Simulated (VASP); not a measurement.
**BaMg3 under changes of volume**

One of the cells (33.505 Å³/atom); the others are scaled copies at fixed shape and fractional positions:

```
Ba Mg
1.0
     3.70002    0.00000    0.00000
     0.00000    5.29515    0.00000
     0.00000    0.00000    6.84044
Ba Mg
1 3
Direct
  0.00000 0.00000 0.15934
  0.00000 0.50000 0.77620
  0.50000 0.50000 0.40545
  0.50000 0.00000 0.65900
```

The cell comes from a database or a generator and needn't be the stable form of this composition.

```yaml
Program: VASP 6.6.1
Functional: PBE
Potentials_or_basis: VASP PAW PBE potentials, release 64 (Ba_sv, Mg)
Cutoff: 520 eV
k_mesh: 7 × 5 × 4
Occupations: fermi-dirac, width 0.05 eV
Spin: no spin polarisation
```

```tsv
volume (Å³/atom)	energy over the lowest point (meV/atom)	pressure (GPa)	largest force (eV/Å)
30.877	?	?	?
31.534	2.35	0.8	0.047
32.191	0.00	0.4	0.033
33.505	0.71	-0.5	0.071
34.162	3.43	-0.8	0.088
34.819	7.51	-1.1	0.103
```

What does the run at 30.877 Å³/atom give?

Energy over the lowest point 6.77 meV/atom; pressure 1.4 GPa; largest force 0.076 eV/Å.

Worked out: A Birch-Murnaghan fit of order 3 (a polynomial in V^(-2/3)) to the other rows has its minimum at 32.70 Å³/atom with B0 = V·E''(V) = 21 GPa and B' = 4.2 at fixed shape and positions, which overstates the stiffness. It gives 6.77 meV/atom at 30.877 Å³/atom, against the run's 6.77, and -dE/dV = 1.3 GPa, against 1.4.

Energies are extrapolated to zero smearing.

Time and hardware: 6 timed runs behind this (PBE equation of state; inputs of 4 atoms) took 26 to 31 s of wall time each (median 30 s), on one MPI rank of Intel Xeon 6975P-C (Granite Rapids). Launch command: `mpirun -np 1 vasp_std > vasp.out`. The hosts were shared with other jobs.
